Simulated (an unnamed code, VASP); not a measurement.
# InS (InS monolayer (from Pnma)): VASP beside the unnamed code

Wanted: the spread between two codes on one cell, functional and k mesh. Of the first pair: The structure shown is the start of the unnamed-code relaxation below; VASP solves that cell, so the two are compared at the walk's first step.

Program: the unnamed code. Level of theory: plane waves, with VASP 6.6.1 beside it; PBE. Results are calculated unless marked as measured.

## Step 1: The structure

The cell holds 4 atoms: 2 In and 2 S. Cell: a = 4.442 Å, b = 3.940 Å, c = 29.291 Å, α = 90.0°, β = 90.0°, γ = 90.0°. Vacuum lies along c. The height across the vacuum is the one that the program set for its solve, not the one typed.

## Step 2: unnamed code: relaxation, PBE

The unnamed code runs on its default PAW (the set named soft_2) files.

The two programs are compared at the cell with which this relaxation starts, whose forces are those of its first step.

Contents of input.yaml:

```yaml
crystal:
  lattice:
    - [4.442, 0.0, 0.0]
    - [0.0, 3.94, 0.0]
    - [0.0, 0.0, 26.745636]
  atoms:
    - { symbol: In, position: [0.0, 0.0, 0.5513287] }
    - { symbol: In, position: [0.5, 0.5, 0.4486713] }
    - { symbol: S, position: [0.63, 0.5, 0.5417792] }
    - { symbol: S, position: [0.13, 1.0, 0.4582208] }
  periodic: [true, true, false]
basis:
  ecutwfc: 420
  xc_grid: 2
hamiltonian:
  xc: pbe
kpoints:
  mp_grid: { grid: [8, 8, 1] }
scf:
  occupations: { method: fermi_dirac, width: 0.02 }
  max_iter: 60
relax:
  f_tol: 0.005
  max_steps: 60
  cell: {}
output:
  forces: true
checkpoint:
  write: "../cell.run"
  compress: false
  write_wavefunctions: false
  write_every: 100000
```

Command:

```console
$ dft run input.yaml --threads 4 --pin off --max-ram 15073MiB --backend cpu --events-out ev --progress --plain --runs-dir out
```

Numbers of over 12 decimals in the logs are rounded to 6 here.

What it wrote:

```text
Warning: crystal.periodic: the lattice vector that does not repeat stood 0.000° off the slab's normal, 26.746 Å along it as the deck builds it. The run solves the slab on a vector along the normal, 29.291 Å long, with every atom where it was (on the deck's vector they left 24.00 Å outside them, and the widest stretch free of ions among them is 2.23 Å). A fractional position that the run reports is one of the run's ce [...]
crystal.periodic: the lattice vector that does not repeat stood 0.000° off the slab's normal, 26.746 Å along it as the deck builds it. The run solves the slab on a vector along the normal, 29.291 Å long, with every atom where it was (on the deck's vector they left 24.00 Å outside them, and the widest stretch free of ions among them is 2.23 Å). A fractional position that the run reports is one of the run's cell, which [...]
Engine: dft, aarch64-unknown-linux-gnu
Pseudopotentials: kind: paw
Pseudopotential: In, paw, valence charge 13, recommended cutoff 420 eV (normal), In.paw
Pseudopotential: S, paw, valence charge 6, recommended cutoff 420 eV (normal), S.paw
Functional definition: PBE
  parameter kappa = 0.804
  parameter beta = 0.066725
  exchange = pbe_x(kappa = kappa, mu = beta*pi^2/3)
  correlation = pbe_c(beta = beta)
Crystal: 4 atoms, lattice volume = 512.641 Å³
Basis set: ecut = 420 eV, 10027 PW (Γ), exchange–correlation on 60×54×400 points (8 copies of the dense FFT grid, shifted against one another)
Bands: 23, of which v1, the nominal top of the filled ones, is band 19 counted from 1 (18 counted from 0)
Symmetry: 4 space group operations
Space group: Pmn21 (ITA 31), of the structure as read, at distance tolerance 8.0e-5 Å
k-points: 25 of 64 (time reversal used)
Non-local potential: In, projectors of the file, l = 0: 2, l = 1: 2, l = 2: 2, l = 3: 2
Non-local potential: S, projectors of the file, l = 0: 2, l = 1: 2, l = 2: 2
PAW form: soft (Blöchl's): semilocal exchange-correlation on the pseudo side does not see the compensation charge
PAW one-centre angular grid: In, 590 points (default); XC on 64 Gauss nodes
PAW one-centre angular grid: S, 110 points (default); XC on 64 Gauss nodes
Initial density: superposition of atomic densities (neutral atoms: chi_scale 0, normalization atom), corrected by the library's trained network
Initial wavefunctions: pseudopotential atomic-orbital guess
Functional: x = pbe(κ = 0.804, μ = 0.219515), c = pbe(β = 0.066725)
SCF iter   1: F=—  HF=-13000.334634 eV  |F-HF|=—  |Δ(HF+E_count)|=         —  Δρ=2.02e-3  dr2=3.20e-2  ethr=1.77e-3  ⟨swp⟩=11.0  Hψ=3900  notcnv=0
preconditioner: auto → LDOS  [metal: Δε(μ)=0.048 eV  Ē_g=12.844 eV  σ=0.020 eV  W_gap=0.48  n_scr=48 (ndim 8)  ℏωp=10.1 eV  f_vac=0.755  D(μ)=2.06/eV (n_scr^D=6)  β→1.0]
[...]
SCF 7 converged in 5 iterations: F = -13001.201198 eV  dr2 = 4.84e-8
relax step   7: F+E_penalty+E_count = -13001.20119783 eV  Δ(F+E_penalty+E_count) = -8.670e-4 eV  max|allowed force component| = 1.569e-3 eV/Å  Δτ_max = 0.0140 Å  P = -0.023 N/m  Ω = 448.908 Å³  energy of the carried Pulay correction = +2.732e-3 eV  fix = [c, alpha, beta]  reactions: c +0.000 N/m  (5 SCF iters, dr2 threshold 1.40e-7 eV, accepted)
[...]
relax step   8: F+E_penalty+E_count = -13001.19930879 eV  Δ(F+E_penalty+E_count) = +1.889e-3 eV  max|allowed force component| = 1.423e-3 eV/Å  Δτ_max = 0.0000 Å  P = -0.029 N/m  Ω = 448.908 Å³  fix = [c, alpha, beta]  reactions: c +0.000 N/m  stress off target by 5.98e-2 N/m on what of the cell is left free  SCF on the basis re-selected at this cell (its energy is not comparable with the rows above)  (7 SCF iters)
[...]
relax step   9: F+E_penalty+E_count = -13001.19934691 eV  Δ(F+E_penalty+E_count) = -3.812e-5 eV  max|allowed force component| = 2.652e-4 eV/Å  Δτ_max = 0.0003 Å  P = -0.001 N/m  Ω = 448.675 Å³  energy of the carried Pulay correction = +1.114e-5 eV  fix = [c, alpha, beta]  reactions: c -0.000 N/m  (5 SCF iters, dr2 threshold 5.50e-9 eV, accepted)
[...]
relax step  10: F+E_penalty+E_count = -13001.19932963 eV  Δ(F+E_penalty+E_count) = +1.727e-5 eV  max|allowed force component| = 2.664e-4 eV/Å  Δτ_max = 0.0000 Å  P = -0.001 N/m  Ω = 448.675 Å³  fix = [c, alpha, beta]  reactions: c -0.000 N/m  stress off target by 3.69e-3 N/m on what of the cell is left free  SCF on the basis re-selected at this cell (its energy is not comparable with the rows above)  (5 SCF iters)
basis re-selected at this cell: Δ(F+E_penalty+E_count) = +1.727e-5 eV, ΔP = +0.000 N/m vs the last step (what re-selecting the basis moved, of the pressure what is left beyond the Pulay correction that the steps carried, after the strain that the cell walked since its last selection, with what the two solves' SCF thresholds leave and, on support functions, any second-order correction that the steps lacked; it is no m [...]
SCF converged after 5 iterations
Free energy (F): -13001.199330 eV
Harris-Foulkes:  -13001.199330 eV  (|F-HF|=3.27e-11)
Internal energy: -13001.198616 eV  (E = F + TS)
E sigma→0 (E₀):  -13001.198973 eV
Entropy (-TS):   -0.000713 eV (-0.178 meV/atom)
Fermi energy:    -4.069892 eV
--- Per-component energies (eV) ---
  E_band       = -550.861109
  E_kinetic    = 693.690466
  E_local      = -50613.758087  (includes V_loc(G=0)·N_el)
  E_nonlocal   = 791.596950
  E_hartree    = 24780.283252
  E_xc         = -624.216930
  E_vxc        = -372.164575  (∫ρ·V_xc dr)
  E_paw        = -9506.879089  (= ΣΔE_a)
  E_vpaw       = -610.791930  (= ΣTr[D̂ρ^β])
  E_aug_tail   = 0.000055  (compensation charges beyond the density's cutoff)
  E_ewald      = 21478.084766
  E_smearing   = -0.000713  (= −TS)
  E_closure    = 0.000000  (closes the sum)
  Σ components = -13001.199330   (vs F -13001.199330, Δ=0.00e0)
--- Forces (eV/Å), atoms counted from 1 ---
  atom   1  In    -0.00010123     0.00000000     0.00026642
  atom   2  In    -0.00010123     0.00000000    -0.00026642
  atom   3  S      0.00010115    -0.00000000    -0.00020516
  atom   4  S      0.00010115    -0.00000000     0.00020516
  max |Σ_I F_I| component: 1.42e-7 eV/Å
--- 2D stress c σ (N/m, compression-positive) ---
        0.002041      -0.000000       0.000000
       -0.000000      -0.003689       0.000000
        0.000000       0.000000      -0.000000
  P = ½ c Tr σ = -0.0008 N/m
--- Relaxed structure (8 steps of the walk, 8 accepted, 2 SCFs on fresh bases) ---
  F+E_penalty+E_count = -13001.19932963 eV   max|allowed force component| = 2.664e-4 eV/Å   (the final SCF, on the basis selected at the relaxed cell)
  cell:  # Å, volume = 448.6746 Å³
    - [3.913545, 0, 0]
    - [0, 3.914019, 0]
    - [0, 0, 29.291275]
  atoms:
    - { symbol: In, position: [0.065006, -8.332955742004383e-19, 0.501395] }
    - { symbol: In, position: [0.565006, 0.500000, 0.411697] }
    - { symbol: S, position: [0.564994, 0.500000, 0.507981] }
    - { symbol: S, position: [0.064994, 1.000000, 0.405112] }
```

Elapsed: 66 s, on 4 threads of Arm Neoverse V1, shared host; peak memory 0.82 GiB.

## Step 3: VASP: single point, PBE, start cell, pair 1

The same cell, functional, mesh and smearing now go to VASP, with its own data sets.

Lines of VASP's logs that name or quote its potential files are left out.

Contents of INCAR:

```
SYSTEM = InS
PREC = Accurate
ENCUT = 400
EDIFF = 1E-06
NELM = 120
ISMEAR = -1
SIGMA = 0.02
LREAL = .FALSE.
ALGO = Normal
GGA = PE
NBANDS = 25
LORBIT = 11
LWAVE = .FALSE.
LCHARG = .FALSE.
ISIF = 2
LDIPOL = .TRUE.
IDIPOL = 3
DIPOL = 0.5 0.5 0.457
LVHAR = .TRUE.
LASPH = .TRUE.
GGA_COMPAT = .FALSE.
NELMDL = -8
KPAR = 2
```

Contents of POSCAR:

```
InS
1.0
    4.4420000000      0.0000000000      0.0000000000
    0.0000000000      3.9400000000      0.0000000000
    0.0000000000      0.0000000000     29.2912750000
In S
2 2
Direct
    0.0000000000      0.0000000000      0.5034139688
    0.5000000000      0.5000000000      0.4096782745
    0.6300000000      0.5000000000      0.4946943757
    0.1300000000      0.0000000000      0.4183978676
```

Contents of KPOINTS:

```
Automatic mesh
0
Gamma
8 8 1
0 0 0
```

The projector-augmented-wave data sets are In_d and S (PBE family, release 64).

Command:

```console
$ mpirun -np 2 vasp_std
```

What it wrote:

```text
[banner, memory and clock lines left out]
running    2 mpi-ranks, on    1 nodes
 distrk:  each k-point on    1 cores,    2 groups
 distr:  one band on    1 cores,    1 groups

 POSCAR found type information on POSCAR InS
 POSCAR found :  2 types and       4 ions
 LDA part: xc-table for (Slater+PW92), standard interpolation
 POSCAR, INCAR and KPOINTS ok, starting setup
 FFT: planning ... GRIDC
 FFT: planning ... GRID_SOFT
 FFT: planning ... GRID
 WAVECAR not read
 entering main loop
       N       E                     dE             d eps       ncg     rms          rms(c)
DAV:   1     0.254382126230E+03    0.25438E+03   -0.13347E+04  1602   0.933E+02
DAV:   2     0.185716796992E+02   -0.23581E+03   -0.23235E+03  1500   0.265E+02
DAV:   3    -0.140853172822E+02   -0.32657E+02   -0.32362E+02  1766   0.111E+02
DAV:   4    -0.147527200257E+02   -0.66740E+00   -0.66562E+00  1569   0.206E+01
DAV:   5    -0.147727227102E+02   -0.20003E-01   -0.19999E-01  1969   0.333E+00
DAV:   6    -0.147731855797E+02   -0.46287E-03   -0.46286E-03  1900   0.424E-01
DAV:   7    -0.147731962318E+02   -0.10652E-04   -0.10652E-04  1977   0.706E-02
DAV:   8    -0.147731966483E+02   -0.41655E-06   -0.41703E-06  1692   0.135E-02    0.994E+00
DAV:   9    -0.138753571144E+02    0.89784E+00   -0.21347E+00  1807   0.192E+01    0.601E+00
DAV:  10    -0.138787168844E+02   -0.33598E-02   -0.83578E-01  2007   0.560E+00    0.148E+00
DAV:  11    -0.138596219517E+02    0.19095E-01   -0.11188E-01  1913   0.341E+00    0.122E+00
DAV:  12    -0.138561151848E+02    0.35068E-02   -0.15242E-02  1832   0.763E-01    0.600E-01
DAV:  13    -0.138566076073E+02   -0.49242E-03   -0.68977E-04  1833   0.263E-01    0.225E-01
DAV:  14    -0.138552524709E+02    0.13551E-02   -0.20985E-03  1806   0.215E-01    0.142E-01
[...]
DAV:  22    -0.138565193087E+02   -0.30662E-04   -0.12037E-06  1159   0.739E-03    0.308E-03
DAV:  23    -0.138565285578E+02   -0.92491E-05   -0.82845E-07  1105   0.365E-03    0.162E-03
DAV:  24    -0.138565367466E+02   -0.81888E-05   -0.17849E-07  1140   0.337E-03    0.774E-04
DAV:  25    -0.138565448468E+02   -0.81002E-05   -0.21726E-07  1066   0.148E-03    0.191E-03
DAV:  26    -0.138565493955E+02   -0.45487E-05   -0.14699E-07  1116   0.129E-03    0.122E-03
DAV:  27    -0.138565511188E+02   -0.17233E-05   -0.37814E-08  1161   0.875E-04    0.247E-04
DAV:  28    -0.138565521532E+02   -0.10344E-05   -0.32872E-08  1082   0.520E-04    0.359E-04
DAV:  29    -0.138565522918E+02   -0.13856E-06   -0.32605E-09  1107   0.332E-04
   1 F= -.13856552E+02 E0= -.13854940E+02  d E =-.322458E-02
```

From OUTCAR (step 3):

```text
ion  position               nearest neighbor table
   1  0.000  0.000  0.503-   4 2.56   3 2.58   3 2.58
   2  0.500  0.500  0.410-   3 2.56   4 2.58   4 2.58
   3  0.630  0.500  0.495-   2 2.56   1 2.58   1 2.58
   4  0.130  0.000  0.418-   1 2.56   2 2.58   2 2.58

  LATTYP: Found a simple orthorhombic cell.
 ALAT       =     3.9400000000
 B/A-ratio  =     1.1274111675
 C/A-ratio  =     7.4343337563

 Subroutine GETGRP returns: Found  4 space group operations
 (whereof  2 operations were pure point group operations)

The static configuration has the point symmetry C_1h.
 The point group associated with its full space group is C_2v.

 Found     25 irreducible k-points:

   k-points           NKPTS =     25   k-points in BZ     NKDIM =     25   number of bands    NBANDS=     25

   dimension x,y,z NGX =    30 NGY =   28 NGZ =  192
   dimension x,y,z NGXF=    60 NGYF=   56 NGZF=  384

   ENCUT  =  400.0 eV  29.40 Ry    5.42 a.u.   7.24  6.43 47.77*2*pi/ulx,y,z

   NELECT =      38.0000    total number of electrons

 k-points in reciprocal lattice and weights: Automatic mesh
   0.00000000  0.00000000  0.00000000       0.016
   0.12500000  0.00000000  0.00000000       0.031
   0.25000000  0.00000000  0.00000000       0.031
   0.37500000  0.00000000  0.00000000       0.031
   0.50000000  0.00000000  0.00000000       0.016
   0.00000000  0.12500000  0.00000000       0.031
   0.12500000  0.12500000  0.00000000       0.062
   0.25000000  0.12500000  0.00000000       0.062
   0.37500000  0.12500000  0.00000000       0.062
[...]
0.37500000  0.50000000  0.00000000       0.031
   0.50000000  0.50000000  0.00000000       0.016

 dipolmoment           0.000000      0.000000      0.000002 electrons x Angstroem

 average (electrostatic) potential at core
       1-103.5298       2-103.5298       3 -94.0214       4 -94.0214

 E-fermi :  -2.3367

 k-point     1 :       0.0000    0.0000    0.0000
  band No.  band energies     occupation
    ...
     15      -5.5207      2.00000
     16      -5.3846      2.00000
     17      -5.2254      2.00000
     18      -4.2830      2.00000
     19      -3.9021      2.00000
     20      -2.1436      0.00013
     21      -0.1167      0.00000
     22       1.0763      0.00000
     23       1.3315      0.00000
     24       1.9695      0.00000
    ...

 k-point     2 :       0.1250    0.0000    0.0000
  band No.  band energies     occupation
    ...
     15      -5.4416      2.00000
     16      -5.3083      2.00000
     17      -5.2494      2.00000
     18      -4.2692      2.00000
     19      -3.3485      2.00000
     20      -2.2208      0.00608
     21       0.0342      0.00000
     22       1.1591      0.00000
     23       1.3873      0.00000
     24       1.8587      0.00000
    ...

 k-point     3 :       0.2500    0.0000    0.0000
  band No.  band energies     occupation
    ...
     16      -5.0967      2.00000
     17      -4.7874      2.00000
     18      -4.2581      2.00000
     19      -2.4475      1.99219
     20      -2.3624      1.56627
     21       0.4530      0.00000
     22       0.7937      0.00000
     23       1.2431      0.00000
     24       1.8766      0.00000
     25       2.4405      0.00000

  Total       -0.2228443      1.8773303      2.6554602      0.0000000      0.0000000      0.0000000
  in kB       -0.6964647      5.8672991      8.2992211      0.0000000      0.0000000      0.0000000
  external PRESSURE =       4.4900185 kB  Pullay stress =       0.0000000 kB

  energy-cutoff  :      400.00
  volume of cell :      512.64
      direct lattice vectors                 reciprocal lattice vectors
     4.442000000  0.000000000  0.000000000     0.225123818  0.000000000  0.000000000
     0.000000000  3.940000000  0.000000000     0.000000000  0.253807107  0.000000000
     0.000000000  0.000000000 29.291275000     0.000000000  0.000000000  0.034139859

 POSITION                                       TOTAL-FORCE (eV/Angst)
 -----------------------------------------------------------------------------------
      0.00000      0.00000     14.74564         0.414826      0.000000      0.310284
      2.22100      1.97000     12.00000         0.414826      0.000000     -0.310284
      2.79846      1.97000     14.49023        -0.414826      0.000000      0.826390
      0.57746      0.00000     12.25541        -0.414826      0.000000     -0.826390
 -----------------------------------------------------------------------------------
    total drift:                               -0.000353     -0.000000      0.000426

  FREE ENERGIE OF THE ION-ELECTRON SYSTEM (eV)
  ---------------------------------------------------
  free  energy   TOTEN  =       -13.8565522918 eV

  energy  without entropy=      -13.8533277093  energy(sigma->0) =      -13.85494000

 vacuum level on the upper side and lower side of the slab         1.892         1.892

 total charge
# of ion       s       p       d       tot
------------------------------------------
    1        0.938   0.483   9.890  11.311
    2        0.938   0.483   9.890  11.311
    3        1.359   2.336   0.000   3.694
    4        1.359   2.336   0.000   3.694
--------------------------------------------------
tot          4.593   5.638  19.780  30.011

[... 3 further parts left out ...]
```

## Step 4: Comparison

Known differences besides the potentials themselves: the unnamed code cuts the interaction across the vacuum, VASP repeats the sheet with a dipole correction (LDIPOL); the cutoff is 420 eV in the unnamed code and 400 eV in VASP. Total energies have different zeros and are not compared.

Forces (eV/Å; atoms numbered as in POSCAR):

| atom | unnamed code x, y, z | VASP x, y, z |
| --- | --- | --- |
| In1 | 0.416, 0.000, 0.311 | 0.415, 0.000, 0.310 |
| In2 | 0.416, 0.000, -0.311 | 0.415, 0.000, -0.310 |
| S3 | -0.416, 0.000, 0.827 | -0.415, 0.000, 0.826 |
| S4 | -0.416, 0.000, -0.827 | -0.415, 0.000, -0.826 |

The forces differ by 0.9 meV/Å r.m.s., which is 0.2 % of the r.m.s. force of 0.433 eV/Å (both taken over all components). Where the cell holds vacuum, a pressure given here is an average over it and none of the material.

## Step 5: unnamed code: relaxation, PBE

This run makes the geometry at which the two programs are then compared.

The structure compared here is the end of the unnamed-code relaxation.

This is the run of step 2 again, met here at its other cell.

## Step 6: VASP: single point, PBE, relaxed cell, pair 2

The same cell, functional, mesh and smearing now go to VASP, with its own data sets.

INCAR is that of step 3.

Contents of POSCAR:

```
InS
1.0
    3.9135445611      0.0000000000      0.0000000000
    0.0000000000      3.9140189154      0.0000000000
    0.0000000000      0.0000000000     29.2912749062
In S
2 2
Direct
    0.0650056400      0.0000000000      0.5013947730
    0.5650056400      0.5000000000      0.4116974733
    0.5649943600      0.5000000000      0.5079806255
    0.0649943600      0.0000000000      0.4051116208
```

KPOINTS is that of step 3.

Command:

```console
$ mpirun -np 2 vasp_std
```

What it wrote:

```text
[... set-up lines as in an earlier step ...]
 entering main loop
       N       E                     dE             d eps       ncg     rms          rms(c)
DAV:   1     0.279148720018E+03    0.27915E+03   -0.13574E+04  1474   0.966E+02
DAV:   2     0.196996938047E+02   -0.25945E+03   -0.25516E+03  1540   0.276E+02
DAV:   3    -0.146734541455E+02   -0.34373E+02   -0.34071E+02  1679   0.120E+02
DAV:   4    -0.154614287716E+02   -0.78797E+00   -0.78468E+00  1657   0.234E+01
[...]
DAV:  24    -0.147254498218E+02   -0.55829E-05   -0.20244E-07  1204   0.272E-03    0.794E-04
DAV:  25    -0.147254531711E+02   -0.33493E-05   -0.10523E-07  1154   0.117E-03    0.321E-04
DAV:  26    -0.147254538125E+02   -0.64145E-06   -0.13654E-08  1125   0.112E-03
   1 F= -.14725454E+02 E0= -.14725108E+02  d E =-.691114E-03
```

OUTCAR, selected parts (step 6):

```text
  Total       -0.0284695     -0.0302609     -0.0474660      0.0000000      0.0000000      0.0000000
  in kB       -0.1016619     -0.1080590     -0.1694968      0.0000000      0.0000000      0.0000000
  external PRESSURE =      -0.1264059 kB  Pullay stress =       0.0000000 kB

 POSITION                                       TOTAL-FORCE (eV/Angst)
 -----------------------------------------------------------------------------------
      0.25440      0.00000     14.68649         0.000021      0.000000     -0.001604
      2.21117      1.95701     12.05914         0.000021      0.000000      0.001604
      2.21113      1.95701     14.87940        -0.000021      0.000000      0.000248
      0.25436      0.00000     11.86624        -0.000021      0.000000     -0.000248
 -----------------------------------------------------------------------------------
    total drift:                                0.001087     -0.000000      0.000116

  FREE ENERGIE OF THE ION-ELECTRON SYSTEM (eV)
  ---------------------------------------------------
  free  energy   TOTEN  =       -14.7254538125 eV

  energy  without entropy=      -14.7247626984  energy(sigma->0) =      -14.72510826

[... 1 part as in an earlier step ...]

[... 2 further parts left out ...]
[key lines of the parts left out:]
E-fermi :  -1.8699
```

## Step 7: Side by side

Where the cell holds vacuum, a pressure given here is an average over it and none of the material.

## Step 8: Summary of results

| Quantity | Value |
| --- | --- |
| r.m.s. force difference (single point, PBE, start cell, pair 1) | 0.21 % of the r.m.s. force |
| r.m.s. force difference (single point, PBE, relaxed cell, pair 2) | 0.79 meV/Å |

What this shows: The r.m.s. force difference is 0.21 % of the r.m.s. force (single point, PBE, start cell, pair 1), within the 3 % picked in this series as the mark of a large difference. Such differences can come from data sets, numerical settings and the points named under the comparisons, not from the functional's error against experiment.

[Lines on the potential files, build, host, timing and source positions are cut from VASP's logs without a mark.]

[Logs are printed without paths, hosts, clocks, repeated set-up lines and the standing remarks that a program may print on its own settings, such as how far it seeks lower states.]

[Hosts, paths, dates, database ids (printed as entryN), source tags and the programs' standing remarks are cut or masked in the printed files.]

[VASP runs that did not converge can be left out without a line of their own.]
